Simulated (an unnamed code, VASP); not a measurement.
# CaFe2As2: VASP beside the unnamed code, part 2 of 2

Aim: how closely do two programs agree when they are given the same cell, functional and k mesh?  Other levels of theory on this material are compared in a session of their own.

VASP 6.6.1 and the unnamed code.

So far. Step 2 (VASP: single point, PBEsol): The run ends at a pressure of -7.17 GPa, with forces up to 1.9 eV/Å.

**3. The unnamed code: single point, PBEsol**

Level of this step: the unnamed code beside VASP: Kohn-Sham DFT, plane waves, PBEsol (unnamed code).

The unnamed code runs on its default PAW (the set named soft_2) files.

The same cell, functional, mesh and smearing now go to the unnamed code, which takes its cutoff from its data sets.

The input, input.yaml:

```yaml
crystal:
  lattice:
    - [0.0, 2.7476037344, 5.9011939204]
    - [2.7440008356, 0.0, 5.9011939204]
    - [2.7440008356, 2.7476037344, 0.0]
  atoms:
    - { symbol: As, position: [0.1237645, 0.1237645, 0.8762355] }
    - { symbol: As, position: [0.8762355, 0.8762355, 0.1237645] }
    - { symbol: Fe, position: [0.75, 0.75, 0.75], spin: 3.0 }
    - { symbol: Fe, position: [0.25, 0.25, 0.25], spin: -3.0 }
    - { symbol: Ca, position: [0.5, 0.5, 0.5] }
hamiltonian:
  xc: pbesol
  pseudopotentials: { kind: paw }
magnetization:
  spin_polarized: true
kpoints:
  mp_grid: { grid: [8, 8, 8] }
scf:
  occupations: { method: methfessel_paxton, width: 0.15 }
  n_extra_bands: 10
output:
  forces: true
  stress: true
  eigenvalues: true
```

On the command line:

```sh
$ dft run input.yaml --threads 2 --pin off --max-ram 4608MiB --backend cpu --events-out ev --progress --plain --runs-dir out
```

Numbers of over 12 decimals in the logs are rounded to 6 here.

What it wrote:

```text
scf.n_extra_bands = 10 over 36 filled bands (N_el = 72.0): the run solves 46 bands
Engine: dft, aarch64-unknown-linux-gnu
Pseudopotentials: kind: paw
Pseudopotential: As, paw, valence charge 15, recommended cutoff 420 eV (normal), As.paw
Pseudopotential: Fe, paw, valence charge 16, recommended cutoff 420 eV (normal), Fe.paw
Pseudopotential: Ca, paw, valence charge 10, recommended cutoff 420 eV (normal), Ca.paw
Functional definition: PBEsol
  exchange = pbesol_x
  correlation = pbesol_c
Crystal: 5 atoms, lattice volume = 88.983 Å³
Basis set: ecut = 420 eV, 1759 PW (Γ), exchange–correlation on 90×90×54 points (8 copies of the dense FFT grid, shifted against one another)
Bands: 46, of which v1, the nominal top of the filled ones, is band 36 counted from 1 (35 counted from 0)
Symmetry: 4 space group operations
Space group: F222 (ITA 22), of the structure as read, at distance tolerance 4.5e-5 Å
Magnetic group: BNS 69.525 (UNI 623), of the structure as read, at distance tolerance 4.5e-5 Å
k-points: 95 of 512 (time reversal used)
Non-local potential: As, projectors of the file, l = 0: 2, l = 1: 2, l = 2: 3, l = 3: 1
Non-local potential: Fe, projectors of the file, l = 0: 3, l = 1: 2, l = 2: 3, l = 3: 1
Non-local potential: Ca, projectors of the file, l = 0: 3, l = 1: 2, l = 2: 2
PAW form: soft (Blöchl's): semilocal exchange-correlation on the pseudo side does not see the compensation charge
PAW frozen core: As, regenerated for the run's functional, and the local potential with it (the file was generated under x = pbe(κ = 0.804, μ = 0.219515), c = pbe(β = 0.066725))
PAW frozen core: Fe, regenerated for the run's functional, and the local potential with it (the file was generated under x = pbe(κ = 0.804, μ = 0.219515), c = pbe(β = 0.066725))
PAW frozen core: Ca, regenerated for the run's functional, and the local potential with it (the file was generated under x = pbe(κ = 0.804, μ = 0.219515), c = pbe(β = 0.066725))
PAW one-centre angular grid: As, 590 points (default); XC on 64 Gauss nodes
PAW one-centre angular grid: Fe, 590 points (default); XC on 64 Gauss nodes
PAW one-centre angular grid: Ca, 110 points (default); XC on 64 Gauss nodes
Initial density: superposition of atomic densities (chi_scale 0.1, normalization cell, long waves kept (reshape's long-wave potential 0.02 eV rms))
Starting moments: Σ|m| = 6 μB on 2 of 5 sites
Starting magnetic order: antiferromagnet; an inversion exchanges its spin sublattices: spin-degenerate at every k-point
Initial wavefunctions: pseudopotential atomic-orbital guess
Functional: x = pbesol(κ = 0.804, μ = 0.123457), c = pbesol(β = 0.046)
SCF iter   1: F=—  HF=-20319.030472 eV  |F-HF|=—  |Δ(HF+E_count)|=         —  Δρ=3.04e-2 (↑3.04e-2 ↓3.04e-2)  dr2=3.87e0  dr2_m=2.30e-1  M=-0.000 μB ∫|m|=5.233 μB  β_m=0.30  ethr=3.10e-3  ⟨swp⟩=7.6  Hψ=36917  notcnv=0
Mixer restart at iter 1: flushing history
preconditioner: auto → Kerker (q_TF=auto, 2.634 Å⁻¹)  [metal: Δε(μ)=0.001 eV  Ē_g=5.977 eV  σ=0.150 eV  W_gap=0.00  n_scr=32 (ndim 8)  ℏωp=20.8 eV  f_vac=0.000  D(μ)=8.19/eV (n_scr^D=118)]
spin=Collinear: Kerker preconditioning applied to the charge; magnetization (m = ρ↑ − ρ↓) channel mixes plain (no charge-response kernel on spin).
SCF iter   2: F=—  HF=-20318.837631 eV  |F-HF|=—  |Δ(HF+E_count)|=   1.93e-1  Δρ=2.53e-2 (↑2.53e-2 ↓2.53e-2)  dr2=1.67e0  dr2_m=2.88e-1  M=0.000 μB ∫|m|=5.000 μB  β_m=0.62  ethr=3.10e-3  ⟨swp⟩=2.1  Hψ=11474  notcnv=0  defer=408
SCF iter   3: F=—  HF=-20319.832941 eV  |F-HF|=—  |Δ(HF+E_count)|=   9.95e-1  Δρ=2.14e-2 (↑2.14e-2 ↓2.14e-2)  dr2=4.63e-1  dr2_m=3.07e-1  M=0.000 μB ∫|m|=4.440 μB  β_m=0.81  ethr=2.32e-3  ⟨swp⟩=3.1  Hψ=14219  notcnv=0  defer=408
SCF iter   4: F=—  HF=-20319.786145 eV  |F-HF|=—  |Δ(HF+E_count)|=   4.68e-2  Δρ=1.32e-2 (↑1.32e-2 ↓1.32e-2)  dr2=7.75e-1  dr2_m=3.26e-2  M=0.000 μB ∫|m|=4.273 μB  β_m=0.87  ethr=6.43e-4  ⟨swp⟩=2.2  Hψ=18031  notcnv=0  defer=508
SCF iter   5: F=—  HF=-20319.660166 eV  |F-HF|=—  |Δ(HF+E_count)|=   1.26e-1  Δρ=8.54e-3 (↑8.54e-3 ↓8.52e-3)  dr2=1.73e-1  dr2_m=1.67e-2  M=-0.000 μB ∫|m|=4.144 μB  β_m=0.75  ethr=6.43e-4  ⟨swp⟩=3.0  Hψ=18643  notcnv=0  defer=508
SCF iter   6: F=—  HF=-20319.707782 eV  |F-HF|=—  |Δ(HF+E_count)|=   4.76e-2  Δρ=3.75e-3 (↑3.75e-3 ↓3.75e-3)  dr2=2.46e-2  dr2_m=5.54e-3  M=-0.000 μB ∫|m|=4.271 μB  β_m=0.87  ethr=2.41e-4  ⟨swp⟩=3.0  Hψ=16686  notcnv=0  defer=516
SCF iter   7: F=—  HF=-20319.713232 eV  |F-HF|=—  |Δ(HF+E_count)|=   5.45e-3  Δρ=1.64e-3 (↑1.64e-3 ↓1.64e-3)  dr2=1.35e-2  dr2_m=1.75e-5  M=-0.000 μB ∫|m|=4.376 μB  β_m=0.79  ethr=3.41e-5  ⟨swp⟩=2.0  Hψ=16476  notcnv=0  defer=518
SCF iter   8: F=—  HF=-20319.712820 eV  |F-HF|=—  |Δ(HF+E_count)|=   4.12e-4  Δρ=1.73e-3 (↑1.73e-3 ↓1.73e-3)  dr2=1.21e-2  dr2_m=1.05e-4  M=0.000 μB ∫|m|=4.386 μB  β_m=0.82  ethr=1.88e-5  ⟨swp⟩=1.0  Hψ=8860  notcnv=0  defer=518
SCF iter   9: F=—  HF=-20319.712042 eV  |F-HF|=—  |Δ(HF+E_count)|=   7.77e-4  Δρ=1.79e-4 (↑1.66e-4 ↓1.79e-4)  dr2=1.23e-4  dr2_m=1.54e-6  M=-0.001 μB ∫|m|=4.393 μB  β_m=0.84  ethr=1.68e-5  ⟨swp⟩=2.0  Hψ=10281  notcnv=0  defer=518
[...]
iteration 11: the input's own smearing fills from here on; a Gaussian of 0.15 eV has filled iterations ahead of it
SCF iter  12: F=—  HF=-20319.671281 eV  |F-HF|=—  |Δ(HF+E_count)|=   3.07e-4  S|Δr|=    0.00e0  Δρ=2.59e-3 (↑2.59e-3 ↓1.17e-3)  dr2=1.12e-2  dr2_m=9.23e-4  M=-0.038 μB ∫|m|=4.412 μB  β_m=0.22  ethr=7.73e-8  ⟨swp⟩=2.9  Hψ=15794  notcnv=0  defer=504  recentre
SCF iter  13: F=—  HF=-20319.671013 eV  |F-HF|=—  |Δ(HF+E_count)|=   2.68e-4  S|Δr|=    0.00e0  Δρ=1.52e-3 (↑1.52e-3 ↓1.40e-3)  dr2=6.37e-3  dr2_m=5.49e-4  M=0.030 μB ∫|m|=4.400 μB  β_m=0.20  ethr=7.73e-8  ⟨swp⟩=2.8  Hψ=16472  notcnv=0  defer=478
SCF iter  14: F=—  HF=-20319.670861 eV  |F-HF|=—  |Δ(HF+E_count)|=   1.52e-4  S|Δr|=    0.00e0  Δρ=2.52e-4 (↑2.52e-4 ↓2.42e-4)  dr2=3.37e-4  dr2_m=1.60e-5  M=-0.001 μB ∫|m|=4.402 μB  β_m=0.08  ethr=7.73e-8  ⟨swp⟩=2.0  Hψ=14893  notcnv=0  defer=470
SCF iter  15: F=—  HF=-20319.670843 eV  |F-HF|=—  |Δ(HF+E_count)|=   1.81e-5  S|Δr|=    0.00e0  Δρ=1.96e-4 (↑1.96e-4 ↓1.92e-4)  dr2=1.19e-4  dr2_m=1.72e-5  M=-0.000 μB ∫|m|=4.405 μB  β_m=0.10  ethr=7.73e-8  ⟨swp⟩=2.0  Hψ=9252  notcnv=0  defer=470
SCF iter  16: F=—  HF=-20319.670834 eV  |F-HF|=—  |Δ(HF+E_count)|=   8.92e-6  S|Δr|=    0.00e0  Δρ=1.64e-4 (↑1.64e-4 ↓1.59e-4)  dr2=3.75e-5  dr2_m=1.57e-5  M=-0.000 μB ∫|m|=4.409 μB  β_m=0.19  ethr=7.73e-8  ⟨swp⟩=2.0  Hψ=9173  notcnv=0  defer=470
SCF iter  17: F=—  HF=-20319.670834 eV  |F-HF|=—  |Δ(HF+E_count)|=   3.60e-7  S|Δr|=    0.00e0  Δρ=7.87e-5 (↑7.53e-5 ↓7.87e-5)  dr2=5.58e-7  dr2_m=4.63e-6  M=-0.000 μB ∫|m|=4.415 μB  β_m=0.63  ethr=5.21e-8  ⟨swp⟩=2.0  Hψ=10691  notcnv=0  defer=470
SCF iter  18: F=—  HF=-20319.670837 eV  |F-HF|=—  |Δ(HF+E_count)|=   2.12e-6  S|Δr|=    0.00e0  Δρ=4.31e-5 (↑3.50e-5 ↓4.31e-5)  dr2=2.25e-6  dr2_m=1.12e-6  M=0.000 μB ∫|m|=4.418 μB  β_m=0.81  ethr=7.74e-10  ⟨swp⟩=2.0  Hψ=14547  notcnv=0  defer=470
SCF iter  19: F=—  HF=-20319.670837 eV  |F-HF|=—  |Δ(HF+E_count)|=   8.70e-8  S|Δr|=    0.00e0  Δρ=1.61e-5 (↑1.61e-5 ↓1.41e-5)  dr2=4.84e-7  dr2_m=4.38e-8  M=0.000 μB ∫|m|=4.419 μB  β_m=0.84  ethr=7.74e-10  ⟨swp⟩=2.1  Hψ=14975  notcnv=0  defer=470
SCF iter  20: F=—  HF=-20319.670837 eV  |F-HF|=—  |Δ(HF+E_count)|=   2.59e-8  S|Δr|=    0.00e0  Δρ=1.14e-5 (↑9.18e-6 ↓1.14e-5)  dr2=4.19e-7  dr2_m=1.00e-8  M=-0.000 μB ∫|m|=4.420 μB  β_m=0.92  ethr=6.72e-10  ⟨swp⟩=2.0  Hψ=10245  notcnv=0  defer=470
SCF iter  21: F=-20319.670837 eV  HF=-20319.670837 eV  |F-HF|=2.86e-8  |Δ(HF+E_count)|=   2.45e-8  S|Δr|=    0.00e0  Δρ=2.99e-6 (↑1.47e-6 ↓2.99e-6)  dr2=2.28e-8  dr2_m=7.24e-10  M=-0.000 μB ∫|m|=4.420 μB  ethr=1.39e-10  ⟨swp⟩=9.3  Hψ=33623  notcnv=0
SCF 1 converged in 21 iterations: F = -20319.670837 eV  dr2 = 2.28e-8
  greatest PAW one-centre occupation: 1.002 electrons in one spin orbital (limit 2), on the Fe atom at site 3 (counted from 0), in its partial waves of l = 1
this state was not tested for a lower state beside it, because cold or Methfessel-Paxton smearing, or corrected tetrahedra, fill the levels in a way that the test cannot read (fill_not_monotonic; see scf.lower_state_search)
SCF converged after 21 iterations
Magnetization: -0.0000 μB (36.0000 up, 36.0000 down)
Absolute magnetization: 4.4243 μB (∫|ρ↑−ρ↓|, with the PAW one-centre terms)
Spin contamination: 1.7004 ħ² per cell (⟨S²⟩ above its minimum at these occupations)
Per-site moments (μB) at R_I (Å): [(-1.1341947849002401e-7, 1.009527), (-1.1341947877318997e-7, 1.009527), (1.991691, 1.009527), (-1.991706, 1.009527), (-4.3899776852248696e-8, 1.282287)]
Free energy (F): -20319.670837 eV
Harris-Foulkes:  -20319.670837 eV  (|F-HF|=2.86e-8)
Internal energy: -20319.661364 eV  (E = F + TS)
E sigma→0 (E₀):  -20319.668468 eV
Entropy (-TS):   -0.009472 eV (-1.894 meV/atom)
Fermi energy:    12.568610 eV
--- Per-component energies (eV) ---
  E_band       = -1110.263708
  E_kinetic    = 1186.333188
  E_local      = -10058.684407  (includes V_loc(G=0)·N_el)
  E_nonlocal   = -825.673572
  E_hartree    = 4711.728562
  E_xc         = -526.805049
  E_vxc        = -630.937658  (∫ρ·V_xc dr)
  E_paw        = -7096.982582  (= ΣΔE_a)
  E_vpaw       = -204.771073  (= ΣTr[D̂ρ^β])
  E_aug_tail   = 0.001720  (compensation charges beyond the density's cutoff)
  E_ewald      = -7711.989280
  E_core_change = 2.410055  (= ΣΔE_core)
  E_smearing   = -0.009472  (= −TS)
  E_closure    = 0.000000  (closes the sum)
  Σ components = -20319.670837   (vs F -20319.670837, Δ=0.00e0)
--- Forces (eV/Å), atoms counted from 1 ---
  atom   1  As    -0.00000000     0.00000000     1.91804089
  atom   2  As     0.00000000    -0.00000000    -1.91804089
  atom   3  Fe     0.00000000    -0.00000000     0.00000000
  atom   4  Fe    -0.00000000     0.00000000     0.00000000
  atom   5  Ca    -0.00000000     0.00000000     0.00000000
  max |Σ_I F_I| component: 2.22e-16 eV/Å
--- Stress (GPa, compression-positive) ---
       -6.122047       0.000000      -0.000000
        0.000000      -6.262182      -0.000000
       -0.000000      -0.000000      -9.564712
  P = ⅓ Tr σ = -7.3163 GPa (-73.163 kbar)
--- Band table (eV; the first three rows and the last of 190) ---
  k-point 0 ↑: bands = [... 32 lower, 12.1703, 12.2410, 12.2420, 12.4624, 13.1597, 13.2886, 14.1976, 14.1980, ... 6 higher]
  k-point 1 ↑: bands = [... 32 lower, 11.7995, 12.1590, 12.2089, 12.4818, 13.0070, 13.3235, 14.0079, 14.2027, ... 6 higher]
  k-point 2 ↑: bands = [... 32 lower, 11.3637, 11.9325, 12.0382, 12.4887, 12.7929, 13.3536, 13.8453, 14.6449, ... 6 higher]
  k-point 94 ↓: bands = [... 32 lower, 11.0729, 12.3396, 12.3409, 12.5606, 12.7275, 13.2908, 14.0002, 14.6812, ... 6 higher]
```

The job ended after 74 s (2 threads of Arm Neoverse V2, shared host; peak memory 0.74 GiB).

Reading the cycles: dr2 is the Hartree energy of the density residual (eV), the measure of convergence; HF is the Harris–Foulkes estimate of the energy, which meets the free energy F at convergence.

The run ends at a pressure of -7.32 GPa, with forces up to 1.9 eV/Å.

**4. Differences**

Known differences besides the potentials themselves: the data sets hold 72 valence electrons in the unnamed code (default PAW (the set named soft_2) files) and 36 in VASP; the cutoff is 420 eV in the unnamed code and 400 eV in VASP; the unnamed code makes its cores anew for this functional, VASP keeps those of its PBE data sets; VASP leaves aspherical gradient terms in its spheres out (LASPH is not set), the unnamed code keeps them; site moments are counted in spheres of each program's own size. Total energies have different zeros and are not compared.

Both answers:

| quantity | unnamed code | VASP | difference |
| --- | --- | --- | --- |
| pressure (GPa) | -7.32 | -7.17 | -0.15 |
| moment on Fe3 (μB) | 1.99 | 2.03 | -0.04 |
| moment on Fe4 (μB) | -1.99 | -2.03 | +0.04 |

Forces (eV/Å; atoms numbered as in POSCAR):

| atom | unnamed code x, y, z | VASP x, y, z |
| --- | --- | --- |
| As1 | 0.000, 0.000, 1.918 | 0.000, 0.000, 1.901 |
| As2 | 0.000, 0.000, -1.918 | 0.000, 0.000, -1.901 |
| Fe3 | 0.000, 0.000, 0.000 | 0.000, 0.000, 0.000 |
| Fe4 | 0.000, 0.000, 0.000 | 0.000, 0.000, 0.000 |
| Ca5 | 0.000, 0.000, 0.000 | 0.000, 0.000, 0.000 |

The forces differ by 6.2 meV/Å r.m.s., which is 0.9 % of the r.m.s. force of 0.69 eV/Å (both taken over all components). The unnamed code's pressure holds a Pulay correction of 0.03 GPa; VASP's holds none.

**5. The unnamed code: single point, PBEsol, spin-orbit coupling**

A single point gives forces, pressure and levels at one fixed geometry, so differences don't come from the geometry; what else differs is listed under the comparison.

The cell is taken from a series of VASP runs on this material, whose earlier steps may have relaxed, scaled or displaced it; both programs get it as it stands.

The input, input.yaml:

```yaml
crystal:
  lattice:
    - [0.0, 2.7476037344, 5.9011939204]
    - [2.7440008356, 0.0, 5.9011939204]
    - [2.7440008356, 2.7476037344, 0.0]
  atoms:
    - { symbol: As, position: [0.1237645, 0.1237645, 0.8762355] }
    - { symbol: As, position: [0.8762355, 0.8762355, 0.1237645] }
    - { symbol: Fe, position: [0.75, 0.75, 0.75], spin: 3.0, spin_axis: [0.0, 0.0, 3.0] }
    - { symbol: Fe, position: [0.25, 0.25, 0.25], spin: 3.0, spin_axis: [0.0, 0.0, -3.0] }
    - { symbol: Ca, position: [0.5, 0.5, 0.5] }
hamiltonian:
  xc: pbesol
  pseudopotentials: { kind: paw_fr }
magnetization:
  noncollinear: true
  spin_orbit: true
kpoints:
  mp_grid: { grid: [6, 6, 6] }
scf:
  occupations: { method: methfessel_paxton, width: 0.15 }
  n_extra_bands: 10
output:
  forces: true
  stress: true
  eigenvalues: true
```

What it wrote:

```text
[...]
k-point 1: bands = [... 68 lower, 12.1863, 12.1863, 12.4873, 12.4873, 12.9189, 12.9189, 13.3476, 13.3476, ... 6 higher]
  k-point 2: bands = [... 68 lower, 11.8713, 11.8713, 12.4551, 12.4551, 12.7730, 12.7730, 13.2351, 13.2351, ... 6 higher]
  k-point 74: bands = [... 68 lower, 12.2698, 12.2698, 12.4623, 12.4623, 13.2864, 13.2864, 13.3826, 13.3826, ... 6 higher]
[key lines of the parts left out:]
SCF converged after 16 iterations
Magnetization: |M| = 0.0000 μB,  M = (-0.0000, -0.0000, -0.0000) μB
Free energy (F): -20320.333511 eV
Fermi energy:    12.562152 eV
P = ⅓ Tr σ = -7.3178 GPa (-73.178 kbar)
```

It took 2.2 min on 2 threads; peak memory 1.3 GiB; 4.3 min of CPU time.

The run ends at a pressure of -7.32 GPa, with forces up to 1.9 eV/Å.

**6. VASP: single point, PBEsol, spin-orbit coupling**

The same cell, functional, mesh and smearing now go to VASP, with its own data sets and cutoff.

The input, INCAR:

```
SYSTEM = CaFe2As2
PREC = Accurate
ENCUT = 400
EDIFF = 1E-06
NELM = 150
ISMEAR = 1
SIGMA = 0.15
LREAL = .FALSE.
ALGO = Normal
GGA = PS
LNONCOLLINEAR = .TRUE.
MAGMOM = 0 0 0 0 0 0 0 0 3 0 0 -3 0 0 0
NBANDS = 48
GGA_COMPAT = .FALSE.
LASPH = .TRUE.
LSORBIT = .TRUE.
LORBMOM = .TRUE.
ISYM = -1
LMAXMIX = 4
LORBIT = 11
LWAVE = .FALSE.
LCHARG = .FALSE.
KPAR = 4
```

The input, POSCAR:

```
CaFe2As2
1.0
    0.0000000000      2.7476037344      5.9011939204
    2.7440008356      0.0000000000      5.9011939204
    2.7440008356      2.7476037344      0.0000000000
As Fe Ca
2 2 1
Direct
    0.1237645000      0.1237645000      0.8762355000
    0.8762355000      0.8762355000      0.1237645000
    0.7500000000      0.7500000000      0.7500000000
    0.2500000000      0.2500000000      0.2500000000
    0.5000000000      0.5000000000      0.5000000000
```

The input, KPOINTS:

```
Automatic mesh
0
Gamma
6 6 6
0 0 0
```

Potentials, in the order of the species: As, Fe and Ca_sv (PBE family, release 64).

On the command line:

```sh
$ mpirun -np 4 vasp_ncl
```

What it wrote:

```text
[banner, memory and clock lines left out]
running    4 mpi-ranks, on    1 nodes
[...]
[... a notice as in an earlier step ...]

 LDA part: xc-table for (Slater+PW92), standard interpolation
 POSCAR, INCAR and KPOINTS ok, starting setup
[...]
entering main loop
       N       E                     dE             d eps       ncg     rms          rms(c)
DAV:   1     0.294900584788E+03    0.29490E+03   -0.12942E+04 20736   0.125E+03
DAV:   2    -0.550658319357E+01   -0.30041E+03   -0.29133E+03 20736   0.383E+02
DAV:   3    -0.341830316516E+02   -0.28676E+02   -0.27025E+02 30976   0.121E+02
DAV:   4    -0.363822493954E+02   -0.21992E+01   -0.21633E+01 34712   0.305E+01
[...]
DAV:  40    -0.324560591401E+02   -0.30391E-06   -0.11723E-05 20304   0.227E-02    0.170E-03
DAV:  41    -0.324560591882E+02   -0.48115E-07   -0.12157E-05 20032   0.227E-02    0.189E-03
DAV:  42    -0.324560589014E+02    0.28679E-06   -0.50055E-06 20344   0.152E-02
   1 F= -.32456059E+02 E0= -.32451894E+02  d E =-.124933E-01  mag=     0.0020     0.0011    -0.0079
```

OUTCAR, selected parts (step 6):

```text
  Total       -3.2676006     -3.3450379     -5.3292933      0.0001090     -0.0000535     -0.0001287
  in kB      -58.8343993    -60.2286879    -95.9559675      0.0019635     -0.0009632     -0.0023171
  external PRESSURE =     -71.6730182 kB  Pullay stress =       0.0000000 kB

 POSITION                                       TOTAL-FORCE (eV/Angst)
 -----------------------------------------------------------------------------------
      2.74400      2.74760      1.46072         0.000158      0.000034      1.903942
      2.74400      2.74760     10.34167        -0.000161     -0.000110     -1.903893
      4.11600      4.12141      8.85179        -0.000038      0.000034     -0.000241
      1.37200      1.37380      2.95060         0.000030      0.000005      0.000201
      2.74400      2.74760      5.90119         0.000011      0.000036     -0.000009
 -----------------------------------------------------------------------------------
    total drift:                               -0.000055     -0.000184      0.000057

  FREE ENERGIE OF THE ION-ELECTRON SYSTEM (eV)
  ---------------------------------------------------
  free  energy   TOTEN  =       -32.4560589014 eV

  energy  without entropy=      -32.4435656367  energy(sigma->0) =      -32.45189448

 magnetization (x)
# of ion       s       p       d       tot
------------------------------------------
    1        0.000  -0.000  -0.000  -0.000
    2        0.000  -0.000  -0.000  -0.000
    3       -0.000  -0.000   0.001   0.001
    4       -0.000  -0.000   0.000   0.000
    5        0.000   0.000   0.000   0.000
--------------------------------------------------
tot          0.000  -0.000   0.002   0.002

 magnetization (y)
# of ion       s       p       d       tot
------------------------------------------
    1       -0.000  -0.000   0.000  -0.000
    2        0.000  -0.000   0.000  -0.000
    3        0.000   0.000   0.000   0.000
    4        0.000   0.000   0.001   0.001
    5        0.000   0.000   0.000   0.000
--------------------------------------------------
tot          0.000  -0.000   0.001   0.001

 magnetization (z)
# of ion       s       p       d       tot
------------------------------------------
    1       -0.000  -0.001  -0.000  -0.001
    2       -0.000  -0.001  -0.000  -0.001
    3        0.026   0.038   1.953   2.018
    4       -0.026  -0.038  -1.960  -2.023
    5       -0.000  -0.000  -0.000  -0.000
--------------------------------------------------
tot         -0.000  -0.001  -0.007  -0.007

[... 1 part as in an earlier step ...]

[... 2 further parts left out ...]
[key lines of the parts left out:]
E-fermi :   5.3456
```

The run ends at a pressure of -7.17 GPa, with forces up to 1.9 eV/Å.

**7. Side by side**

What differs besides the data sets and the points named for the pairs above, as far as they apply: spin-orbit coupling enters by fully relativistic files in the unnamed code and inside the spheres in VASP; non-collinear GGA is multicollinear in the unnamed code and locally collinear in VASP; the data sets hold 72 valence electrons in the unnamed code (fully relativistic PAW (standard-fr) files) and 36 in VASP. Total energies have different zeros and are not compared.

Both answers:

| quantity | unnamed code | VASP | difference |
| --- | --- | --- | --- |
| pressure (GPa) | -7.32 | -7.17 | -0.15 |
| moment on Fe4, size (μB) | 1.91 | 2.02 | -0.12 |
| moment on Fe3, size (μB) | 1.91 | 2.02 | -0.11 |

Forces (eV/Å; atoms numbered as in POSCAR):

| atom | unnamed code x, y, z | VASP x, y, z |
| --- | --- | --- |
| As1 | 0.000, 0.000, 1.920 | 0.000, 0.000, 1.904 |
| As2 | 0.000, 0.000, -1.920 | 0.000, 0.000, -1.904 |
| Fe3 | 0.000, 0.000, 0.000 | 0.000, 0.000, 0.000 |
| Fe4 | 0.000, 0.000, 0.000 | 0.000, 0.000, 0.000 |
| Ca5 | 0.000, 0.000, 0.000 | 0.000, 0.000, 0.000 |

The forces differ by 5.8 meV/Å r.m.s., which is 0.8 % of the r.m.s. force of 0.70 eV/Å (both taken over all components). The unnamed code's pressure holds a Pulay correction of 0.03 GPa; VASP's holds none.

**8. Outcome**

* r.m.s. force difference (single point, PBEsol): 0.89 % of the r.m.s. force
* r.m.s. force difference (single point, PBEsol, spin-orbit coupling): 0.83 % of the r.m.s. force

In words: The r.m.s. force difference is 0.89 % of the r.m.s. force (single point, PBEsol), within the 3 % picked in this series as the mark of a large difference. 6 further runs of this series are not shown here. How closely two codes agree says nothing of how well the functional describes the real material.

[Lines on the potential files, build, host, timing and source positions are cut from VASP's logs without a mark.]

[Logs are printed without paths, hosts, clocks, repeated set-up lines and the standing remarks that a program may print on its own settings, such as how far it seeks lower states.]

[Hosts, paths, dates, database ids (printed as entryN), source tags and the programs' standing remarks are cut or masked in the printed files.]
